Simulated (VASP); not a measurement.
# Ta3Au (Pm-3n) in VASP: a series of runs

The runs below take Ta3Au through single point, with r2SCAN.

Program: VASP 6.6.1. These are calculated values, not measurements. Logs are shortened: lines on timing, memory, paths and dates and some standing lists are left out, and cuts for length are marked.

### 1 The cell of the first run

It takes space group Pm-3n (No. 223, cubic). The conventional cell has a = 5.210 Å, b = 5.210 Å, c = 5.210 Å, α = 90.00°, β = 90.00°, γ = 90.00°. Ta (site symmetry -4m2) has 10 Ta at 2.60 to 3.19 Å and 4 Au at 2.91 Å within 3.4 Å. Within 3.8 Å of Au (site symmetry m-3) lie 12 Ta at 2.91 Å.

### 2 Single point, r2SCAN

POSCAR

```
Ta3Au
1.0
    5.2099339176      0.0000000000      0.0000000000
    0.0000000000      5.2099339176      0.0000000000
    0.0000000000      0.0000000000      5.2099339176
Ta Au
6 2
Direct
    0.2500000000      0.0000000000      0.5000000000
    0.5000000000      0.7500000000      0.0000000000
    0.7500000000      0.0000000000      0.5000000000
    0.5000000000      0.2500000000      0.0000000000
    0.0000000000      0.5000000000      0.7500000000
    0.0000000000      0.5000000000      0.2500000000
    0.0000000000      0.0000000000      0.0000000000
    0.5000000000      0.5000000000      0.5000000000
```

INCAR.step1

```
SYSTEM = Ta3Au
  PREC = Accurate
  ENCUT = 550
  ISMEAR = -1
  SIGMA = 0.1
  LREAL = .FALSE.
  LASPH = .TRUE.
  NELM = 120
  NBANDS = 54
  GGA = PE
  ALGO = Normal
  EDIFF = 1E-5
  LWAVE = .TRUE.
  LCHARG = .FALSE.
  GGA_COMPAT = .FALSE.
```

INCAR.step2

```
SYSTEM = Ta3Au
  PREC = Accurate
  ENCUT = 550
  EDIFF = 1E-6
  ISMEAR = -1
  SIGMA = 0.1
  LREAL = .FALSE.
  LASPH = .TRUE.
  NELM = 120
  ALGO = Normal
  ISIF = 2
  LWAVE = .FALSE.
  LCHARG = .FALSE.
  METAGGA = R2SCAN
  LMIXTAU = .TRUE.
  NBANDS = 54
  ISTART = 1
  GGA_COMPAT = .FALSE.
```

KPOINTS

```
Automatic mesh
0
G
  6 6 6
  0 0 0
```

Potentials or basis: VASP PAW PBE potentials, release 64 (Ta_pv, Au).

Launch:

```sh
$ cat potpaw_PBE.64/Ta_pv/POTCAR potpaw_PBE.64/Au/POTCAR > POTCAR
$ cp INCAR.step1 INCAR
$ mpirun -np 1 vasp_std > vasp.out
$ cp INCAR.step2 INCAR
$ mpirun -np 1 vasp_std > vasp.out
```

OUTCAR:

```text
SYSTEM = Ta3Au
   PREC = Accurate
   ENCUT = 550
   EDIFF = 1E-6
   ISMEAR = -1
   LREAL = .FALSE.
   LASPH = .TRUE.
   NELM = 120
   ISIF = 2
   METAGGA = R2SCAN
   ISTART = 1

 ion  position               nearest neighbor table
   1  0.250  0.000  0.500-   3 2.60   3 2.60   8 2.91   7 2.91   8 2.91   7 2.91   4 3.19   2 3.19
                             4 3.19   5 3.19   5 3.19   6 3.19   6 3.19   2 3.19
   2  0.500  0.750  0.000-   4 2.60   4 2.60   8 2.91   8 2.91   7 2.91   7 2.91   1 3.19   1 3.19
                             3 3.19   5 3.19   6 3.19   5 3.19   6 3.19   3 3.19
   3  0.750  0.000  0.500-   1 2.60   1 2.60   8 2.91   7 2.91   8 2.91   7 2.91   4 3.19   2 3.19
                             4 3.19   5 3.19   5 3.19   6 3.19   6 3.19   2 3.19
   4  0.500  0.250  0.000-   2 2.60   2 2.60   8 2.91   8 2.91   7 2.91   7 2.91   3 3.19   1 3.19
                             3 3.19   5 3.19   6 3.19   5 3.19   6 3.19   1 3.19
   5  0.000  0.500  0.750-   6 2.60   6 2.60   8 2.91   7 2.91   7 2.91   8 2.91   3 3.19   4 3.19
                             1 3.19   3 3.19   1 3.19   2 3.19   4 3.19   2 3.19
   6  0.000  0.500  0.250-   5 2.60   5 2.60   8 2.91   7 2.91   7 2.91   8 2.91   3 3.19   4 3.19
                             1 3.19   3 3.19   1 3.19   2 3.19   4 3.19   2 3.19
   7  0.000  0.000  0.000-   1 2.91   2 2.91   3 2.91   4 2.91   5 2.91   6 2.91   1 2.91   3 2.91
                             5 2.91   6 2.91   2 2.91   4 2.91
   8  0.500  0.500  0.500-   1 2.91   2 2.91   3 2.91   4 2.91   5 2.91   6 2.91   2 2.91   4 2.91
                             1 2.91   3 2.91   5 2.91   6 2.91

  LATTYP: Found a simple cubic cell.
 ALAT       =     5.2099339176

  Lattice vectors:

 A1 = (   5.2099339176,   0.0000000000,   0.0000000000)
 A2 = (   0.0000000000,   5.2099339176,   0.0000000000)
 A3 = (   0.0000000000,   0.0000000000,   5.2099339176)

Analysis of symmetry for initial positions (statically):
=====================================================================
 Subroutine PRICEL returns:
 Original cell was already a primitive cell.

 Routine SETGRP: Setting up the symmetry group for a
 simple cubic supercell.

 Subroutine GETGRP returns: Found 48 space group operations
 (whereof 24 operations were pure point group operations)
 out of a pool of 48 trial point group operations.

The static configuration has the point symmetry T_h .
 The point group associated with its full space group is O_h .

Analysis of symmetry for dynamics (positions and initial velocities):
=====================================================================
 Subroutine PRICEL returns:
 Original cell was already a primitive cell.

 Routine SETGRP: Setting up the symmetry group for a
 simple cubic supercell.

 Subroutine GETGRP returns: Found 48 space group operations
 (whereof 24 operations were pure point group operations)
 out of a pool of 48 trial point group operations.

The dynamic configuration has the point symmetry T_h .
 The point group associated with its full space group is O_h .

 Subroutine INISYM returns: Found 48 space group operations
 (whereof 24 operations are pure point group operations),
 and found     1 'primitive' translations

----------------------------------------------------------------------------------------

                                     Primitive cell

  volume of cell :     141.4154

  direct lattice vectors                    reciprocal lattice vectors
     5.209933918  0.000000000  0.000000000     0.191941014  0.000000000  0.000000000
     0.000000000  5.209933918  0.000000000     0.000000000  0.191941014  0.000000000
     0.000000000  0.000000000  5.209933918     0.000000000  0.000000000  0.191941014

  length of vectors
     5.209933918  5.209933918  5.209933918     0.191941014  0.191941014  0.191941014

  position of ions in fractional coordinates (direct lattice)
     0.250000000  0.000000000  0.500000000
     0.500000000  0.750000000  0.000000000
     0.750000000  0.000000000  0.500000000
     0.500000000  0.250000000  0.000000000
     0.000000000  0.500000000  0.750000000
     0.000000000  0.500000000  0.250000000
     0.000000000  0.000000000  0.000000000
     0.500000000  0.500000000  0.500000000

  ion indices of the primitive-cell ions
   primitive index   ion index
                 1           1
                 2           2
                 3           3
                 4           4
                 5           5
                 6           6
                 7           7
                 8           8

----------------------------------------------------------------------------------------

 KPOINTS: Automatic mesh

Automatic generation of k-mesh.
 Grid dimensions read from file:
 generate k-points for:    6    6    6

 Generating k-lattice:

  Cartesian coordinates                     Fractional coordinates (reciprocal lattice)
     0.031990169  0.000000000  0.000000000     0.166666667  0.000000000  0.000000000
     0.000000000  0.031990169  0.000000000     0.000000000  0.166666667  0.000000000
     0.000000000  0.000000000  0.031990169     0.000000000  0.000000000  0.166666667

  Length of vectors
     0.031990169  0.031990169  0.031990169

  Shift w.r.t. Gamma in fractional coordinates (k-lattice)
     0.000000000  0.000000000  0.000000000

 Subroutine IBZKPT returns following result:
 ===========================================

 Found     20 irreducible k-points:

 Following reciprocal coordinates:
            Coordinates               Weight
  0.000000  0.000000  0.000000      1.000000
  0.166667  0.000000  0.000000      6.000000
  0.333333  0.000000  0.000000      6.000000
  0.500000  0.000000  0.000000      3.000000
  0.166667  0.166667  0.000000     12.000000
  0.333333  0.166667  0.000000     24.000000
[... 12 lines left out ...]
  0.500000  0.500000  0.333333      6.000000
  0.500000  0.500000  0.500000      1.000000
   k-points           NKPTS =     20   k-points in BZ     NKDIM =     20   number of bands    NBANDS=     54
   number of dos      NEDOS =    301   number of ions     NIONS =      8
   total plane-waves  NPLWV =  64000
   dimension x,y,z NGX =    40 NGY =   40 NGZ =   40
   dimension x,y,z NGXF=    80 NGYF=   80 NGZF=   80
   ions per type =               6   2
   NGX,Y,Z   is equivalent  to a cutoff of  12.76, 12.76, 12.76 a.u.
   NGXF,Y,Z  is equivalent  to a cutoff of  25.53, 25.53, 25.53 a.u.
 SYSTEM =  Ta3Au
   PREC   = accura    normal or accurate (medium, high low for compatibility)
   ISTART =      1    job   : 0-new  1-cont  2-samecut
   ICHARG =      0    charge: 1-file 2-atom 10-const
   ISPIN  =      1    spin polarized calculation?
   LNONCOLLINEAR =      F non collinear calculations
   LSORBIT =      F    spin-orbit coupling
   LASPH  =      T    aspherical Exc in radial PAW
   ENCUT  =  550.0 eV  40.42 Ry    6.36 a.u.   9.96  9.96  9.96*2*pi/ulx,y,z
   NELM   =    120;   NELMIN=  2; NELMDL=  0     # of ELM steps
   EDIFF  = 0.1E-05   stopping-criterion for ELM
   LREAL  =      F    real-space projection
   EDIFFG = 0.1E-04   stopping-criterion for IOM
   NSW    =      0    number of steps for IOM
   IBRION =     -1    ionic relax: 0-MD 1-quasi-New 2-CG
   NFREE  =      0    steps in history (QN), initial steepest desc. (CG)
   ISIF   =      2    stress and relaxation
   ISYM   =      2    0-nonsym 1-usesym 2-fastsym
   POTIM  = 0.5000    time-step for ionic-motion
   TEBEG  =    0.0;   TEEND  =   0.0 temperature during run
   PSTRESS=    0.0 pullay stress
   NELECT =      88.0000    total number of electrons
   NUPDOWN=      -1.0000    fix difference up-down
   EMIN   =  10.00;   EMAX   =-10.00  energy-range for DOS
   EFERMI =   0.00;   METHOD = LEGACY
   ISMEAR =    -1;   SIGMA  =   0.10  broadening in eV -4-tet -1-fermi 0-gaus
   EFERMI_NEDOS =   21; number of points for ismear=-14 and -15
   IALGO  =     38    algorithm
   IMIX   =      4    mixing-type and parameters
     AMIX     =   0.40;   BMIX     =  1.00
     AMIX_MAG =   1.60;   BMIX_MAG =  1.00
  volume/ion in A,a.u.               =      17.68       119.29
  Fermi-wavevector in a.u.,A,eV,Ry     =   1.397666  2.641206 26.578589  1.953471
  Thomas-Fermi vector in A             =   2.520900
   LORBIT       =      0    0 simple, 1 ext, 2 COOP (PROOUT), +10 PAW based schemes
   METAGGA = R2SCAN    functional components
   LHFCALC =     F    Hartree Fock is set to
   AEXX    =    0.0000 exact exchange contribution
   IVDW    =     0    specifies the selected vdW correction
   LEPSILON=     F    determine dielectric tensor
   LRPA    =     F    only Hartree local field effects (RPA)
 non-spin polarized calculation
  energy-cutoff  :      550.00
  volume of cell :      141.42
 maximum number of plane-waves:      4224
 NGX is ok and might be reduce to    40
   NGX = 19   NGY = 19   NGZ = 19

 number of electron      88.0000014 magnetization

 Free energy of the ion-electron system (eV)
  ---------------------------------------------------
  ext. energy  EPLUGINS =         0.00000000
  ---------------------------------------------------
  free energy    TOTEN  =      -393.33208423 eV

  energy without entropy =     -393.01496074  energy(sigma->0) =     -393.17352248

 E-fermi :   7.0135     XC(G=0): -13.8354

 val. band max:        7.0116440617   @ k =   0.3333   0.3333   0.1667
 cond. band min:       7.0452380472   @ k =   0.1667   0.1667   0.0000
 fundamental gap:      0.0335939855
 Fermi energy:         7.0135182483

 k-point     1 :       0.0000    0.0000    0.0000
  band No.  band energies     occupation
      1     -29.4782      2.00000
      2     -29.4782      2.00000
      3     -29.3225      2.00000
      4     -28.8292      2.00000
      5     -28.8292      2.00000
      6     -28.8292      2.00000
[... 46 lines left out ...]
     53      11.3209      0.00000
     54      11.9908      0.00000
[... 1081 lines left out ...]
     53      10.3817      0.00000
     54      10.3817      0.00000

------------------------ aborting loop because EDIFF is reached ----------------------------------------

  FORCE on cell =-STRESS in cart. coord.  units (eV):
  Direction    XX          YY          ZZ          XY          YZ          ZX
  --------------------------------------------------------------------------------------
  -------------------------------------------------------------------------------------
  Total        0.4633738      0.4633738      0.4633738      0.0000000     -0.0000000      0.0000000
  in kB        5.2498315      5.2498315      5.2498315      0.0000000     -0.0000000      0.0000000
  external PRESSURE =       5.2498315 kB  Pullay stress =       0.0000000 kB

 VOLUME and BASIS-vectors are now :
 -----------------------------------------------------------------------------
  energy-cutoff  :      550.00
  volume of cell :      141.42
      direct lattice vectors                 reciprocal lattice vectors
     5.209933918  0.000000000  0.000000000     0.191941014  0.000000000  0.000000000
     0.000000000  5.209933918  0.000000000     0.000000000  0.191941014  0.000000000
     0.000000000  0.000000000  5.209933918     0.000000000  0.000000000  0.191941014

 POSITION                                       TOTAL-FORCE (eV/Angst)
 -----------------------------------------------------------------------------------
      1.30248      0.00000      2.60497         0.000000     -0.000000      0.000000
      2.60497      3.90745      0.00000         0.000000      0.000000     -0.000000
      3.90745      0.00000      2.60497        -0.000000      0.000000     -0.000000
      2.60497      1.30248      0.00000        -0.000000     -0.000000      0.000000
      0.00000      2.60497      3.90745         0.000000      0.000000      0.000000
      0.00000      2.60497      1.30248         0.000000      0.000000     -0.000000
      0.00000      0.00000      0.00000         0.000000     -0.000000     -0.000000
      2.60497      2.60497      2.60497         0.000000     -0.000000     -0.000000
 -----------------------------------------------------------------------------------
    total drift:                               -0.000000     -0.000000      0.000000

  FREE ENERGIE OF THE ION-ELECTRON SYSTEM (eV)
  ---------------------------------------------------
  free  energy   TOTEN  =      -393.3320842288 eV

  energy  without entropy=     -393.0149607390  energy(sigma->0) =     -393.17352248
```

Run time: 17 min. Hardware: 1 thread of Oxide Virtual Turin-like, shared host; peak memory 0.3 GiB.

What came out:

```
Free energy            : -393.3321 eV
Pressure               : 0.5 GPa
Band gap on the k mesh : zero (bands 44 and 45 overlap by 0.96 eV)
```

Levels at points of the mesh, in eV from the Fermi level:
```csv
k point,band 42,band 43,band 44,band 45,band 46,band 47
"(0.00, 0.00, 0.00)",-2.16,-1.75,-0.01,-0.01,0.32,0.32
"(0.50, 0.00, 0.00)",-1.00,-0.42,-0.42,-0.19,-0.19,0.29
"(0.50, 0.50, 0.00)",-0.74,0.19,0.19,0.95,0.97,0.97
"(0.50, 0.50, 0.50)",-1.36,0.77,0.77,0.77,0.77,0.77
```

Caveat: the PAW data sets were made with another functional, which shifts forces and pressure a little; spin-orbit coupling is left out, which moves the levels of the heavy elements.

### 3 Single point, r2SCAN

POSCAR, as its differences from that of step 2:

```diff
@@ -2,5 +2,5 @@
 1.0
-    5.2099339176      0.0000000000      0.0000000000
-    0.0000000000      5.2099339176      0.0000000000
-    0.0000000000      0.0000000000      5.2099339176
+    5.2099339200      0.0000000000      0.0000000000
+    0.0000000000      5.2099339200      0.0000000000
+    0.0000000000      0.0000000000      5.2099339200
 Ta Au
```

INCAR.step1

```
PREC = Accurate
ENCUT = 550
ISMEAR = -1
SIGMA = 0.1
LREAL = F
LASPH = T
NELM = 120
NBANDS = 54
GGA = PE
ALGO = Normal
EDIFF = 1E-5
LWAVE = T
LCHARG = F
GGA_COMPAT = F
```

INCAR.step2

```
PREC = Accurate
ENCUT = 550
EDIFF = 1E-6
ISMEAR = -1
SIGMA = 0.1
LREAL = F
LASPH = T
NELM = 120
ALGO = Normal
ISIF = 2
LWAVE = F
LCHARG = T
METAGGA = R2SCAN
LMIXTAU = T
LELF = T
LVHAR = T
NBANDS = 54
ISTART = 1
GGA_COMPAT = F
```

KPOINTS

```
Automatic mesh
0
Gamma
  7 7 7
```

Potentials or basis: VASP PAW PBE potentials, release 64 (Ta_pv, Au).

Launch:

```sh
$ cat potpaw_PBE.64/Ta_pv/POTCAR potpaw_PBE.64/Au/POTCAR > POTCAR
$ cp INCAR.step1 INCAR
$ mpirun -np 1 vasp_std > vasp.out
$ cp INCAR.step2 INCAR
$ mpirun -np 1 vasp_std > vasp.out
```

Run time: 14 min. Hardware: 1 thread of Oxide Virtual Turin-like, shared host; peak memory 0.3 GiB.

Results (log left out):

* Free energy: -393.3129 eV
* Pressure: 0.5 GPa
* Band gap on the k mesh: zero (bands 44 and 45 overlap by 0.40 eV)

Levels at points of the mesh, in eV from the Fermi level:
| k point | band 40 | band 41 | band 42 | band 43 | band 44 | band 45 | band 46 | band 47 | band 48 | band 49 |
| --- | --- | --- | --- | --- | --- | --- | --- | --- | --- | --- |
| (0.00, 0.00, 0.00) | -2.17 | -2.17 | -2.17 | -1.76 | -0.02 | -0.02 | 0.32 | 0.32 | 0.32 | 3.04 |

Caveat: the PAW data sets were made with another functional, which shifts forces and pressure a little; spin-orbit coupling is left out, which moves the levels of the heavy elements.

### 4 Single point, r2SCAN

This run uses another cell than the first one, of 18.03 Å³/atom.

POSCAR, as its differences from that of step 3:

```diff
@@ -2,5 +2,5 @@
 1.0
-    5.2099339200      0.0000000000      0.0000000000
-    0.0000000000      5.2099339200      0.0000000000
-    0.0000000000      0.0000000000      5.2099339200
+    5.2444378000      0.0000000000      0.0000000000
+    0.0000000000      5.2444378000      0.0000000000
+    0.0000000000      0.0000000000      5.2444378000
 Ta Au
```

INCAR.step1

```
SYSTEM = Ta3Au
  ALGO = Normal
  EDIFF = 1E-5
  ENCUT = 550
  GGA = PE
  GGA_COMPAT = .False.
  ISMEAR = -1
  LASPH = .True.
  LCHARG = .False.
  LREAL = .False.
  LWAVE = .True.
  NBANDS = 54
  NELM = 120
  PREC = Accurate
  SIGMA = 0.1
```

INCAR.step2

```
SYSTEM = Ta3Au
  ALGO = Normal
  EDIFF = 1E-6
  ENCUT = 550
  GGA_COMPAT = .False.
  ISIF = 2
  ISMEAR = -1
  ISTART = 1
  LASPH = .True.
  LCHARG = .True.
  LELF = .True.
  LMIXTAU = .True.
  LREAL = .False.
  LVHAR = .True.
  LWAVE = .False.
  METAGGA = R2SCAN
  NBANDS = 54
  NELM = 120
  PREC = Accurate
  SIGMA = 0.1
```

KPOINTS

```
k-points
0
Gamma
  7 7 7
  0 0 0
```

Launch:

```sh
$ cat potpaw_PBE.64/Ta_pv/POTCAR potpaw_PBE.64/Au/POTCAR > POTCAR
$ cp INCAR.step1 INCAR
$ mpirun -np 1 vasp_std > vasp.out
$ cp INCAR.step2 INCAR
$ mpirun -np 1 vasp_std > vasp.out
```

It took 17 min on 1 thread of Oxide Virtual Turin-like, shared host; peak memory 0.3 GiB.

It converged, with:

```yaml
Free_energy: -393.2861 eV
Pressure: -3.6 GPa
Band_gap_on_the_k_mesh: zero (bands 44 and 45 overlap by 0.40 eV)
```

Levels at points of the mesh, in eV from the Fermi level:
| k point | band 42 | band 43 | band 44 | band 45 | band 46 | band 47 |
| --- | --- | --- | --- | --- | --- | --- |
| (0.00, 0.00, 0.00) | -2.16 | -1.69 | -0.03 | -0.03 | 0.31 | 0.31 |

Caveat: the cell stands under tension; the PAW data sets were made with another functional, which shifts forces and pressure a little; spin-orbit coupling is left out, which moves the levels of the heavy elements.

### 5 The runs side by side

```tsv
cell	k mesh	gap on the mesh (eV)	pressure (GPa)
a = 5.210 Å, 8 atoms	6 × 6 × 6	none	0.5
a = 5.210 Å, 8 atoms	7 × 7 × 7	none	0.5
a = 5.244 Å, 8 atoms	7 × 7 × 7	none	-3.6
```

Alike in all rows: task single point; level r2SCAN; potentials or basis VASP PAW PBE potentials, release 64 (Ta_pv, Au); no spin polarisation; cutoff (eV) 550; smearing fermi-dirac 0.1 eV.

Caveats: the PAW data sets were made with another functional, which shifts forces and pressure a little; spin-orbit coupling is left out, which moves the levels of the heavy elements; the cell stands under tension (at least some runs).

Absolute energies hang on the potentials; compare differences alone.

The gap in the log of VASP goes by the Fermi energy; the results here count the filled bands.